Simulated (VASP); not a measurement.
Wanted: an ASE script for a VASP 6.6.1 run.

```yaml
Task: single point
Functional: LDA
Potentials_or_basis: VASP PAW LDA potentials, release 64 (Pb_d, Te, S)
Cutoff: 520 eV
k_mesh: 7 × 7 × 7
Occupations: gaussian, width 0.05 eV
Spin: no spin polarisation
Further_INCAR_settings: ALGO = Normal; EDIFF = 1.00e-06; NBANDS = 28
```

The structure of TePb2S lies in POSCAR:

```
TePb2S
1.0
    2.2219760738      1.2828584843      7.2598916063
   -2.2219760738      1.2828584843      7.2598916063
    0.0000000000     -2.5657169687      7.2598916063
Pb Te S
2 1 1
Direct
    0.2582880000      0.2582880000      0.2582880000
    0.7417120000      0.7417120000      0.7417120000
    0.5000000000      0.5000000000      0.5000000000
    0.0000000000      0.0000000000      0.0000000000
```

The cell comes from a database or a generator and needn't be the stable form of this composition.

One way to write it, as run:

run.py

```python
from ase.calculators.vasp import Vasp
from ase.dft.bandgap import bandgap
from ase.io import read

atoms = read('POSCAR')
calc = Vasp(
    directory='calc',
    xc='lda',
    pp='LDA',
    setups='recommended',
    prec='Accurate',
    encut=520,
    ediff=1e-06,
    ismear=0,
    sigma=0.05,
    lreal=False,
    lasph=True,
    nelm=100,
    algo='Normal',
    isif=2,
    lwave=False,
    lcharg=False,
    kpts=[7, 7, 7],
    gamma=True,
    nbands=28,
)
atoms.calc = calc

print('energy (eV):', atoms.get_potential_energy())
print('free energy (eV):', atoms.get_potential_energy(force_consistent=True))
print('forces (eV/A):')
print(atoms.get_forces())
print('stress (eV/A^3, Voigt):', atoms.get_stress())
print('Fermi level (eV):', calc.get_fermi_level())
gap, top, bottom = bandgap(calc)
print('band gap (eV):', gap, 'from (spin, k, band)', top, 'to', bottom)
```

Potentials or basis: VASP PAW LDA potentials, release 64 (Pb_d, Te, S).

The run is started by

```sh
$ python run.py
```

Results of the run:

The pressure is -4.0 GPa. The largest force is 0.039 eV/Å and the band gap on the k mesh is 0.63 eV, direct.

Caveat: spin-orbit coupling is left out, which as a rule narrows the gap of such compounds by several tenths of an eV; an odd mesh through Γ misses points on the zone boundary, where band edges often lie.

It took 5.5 min on 1 thread of Intel(R) Xeon(R) Platinum 8488C (Sapphire Rapids), with other jobs on the host, peak memory 0.45 GiB.
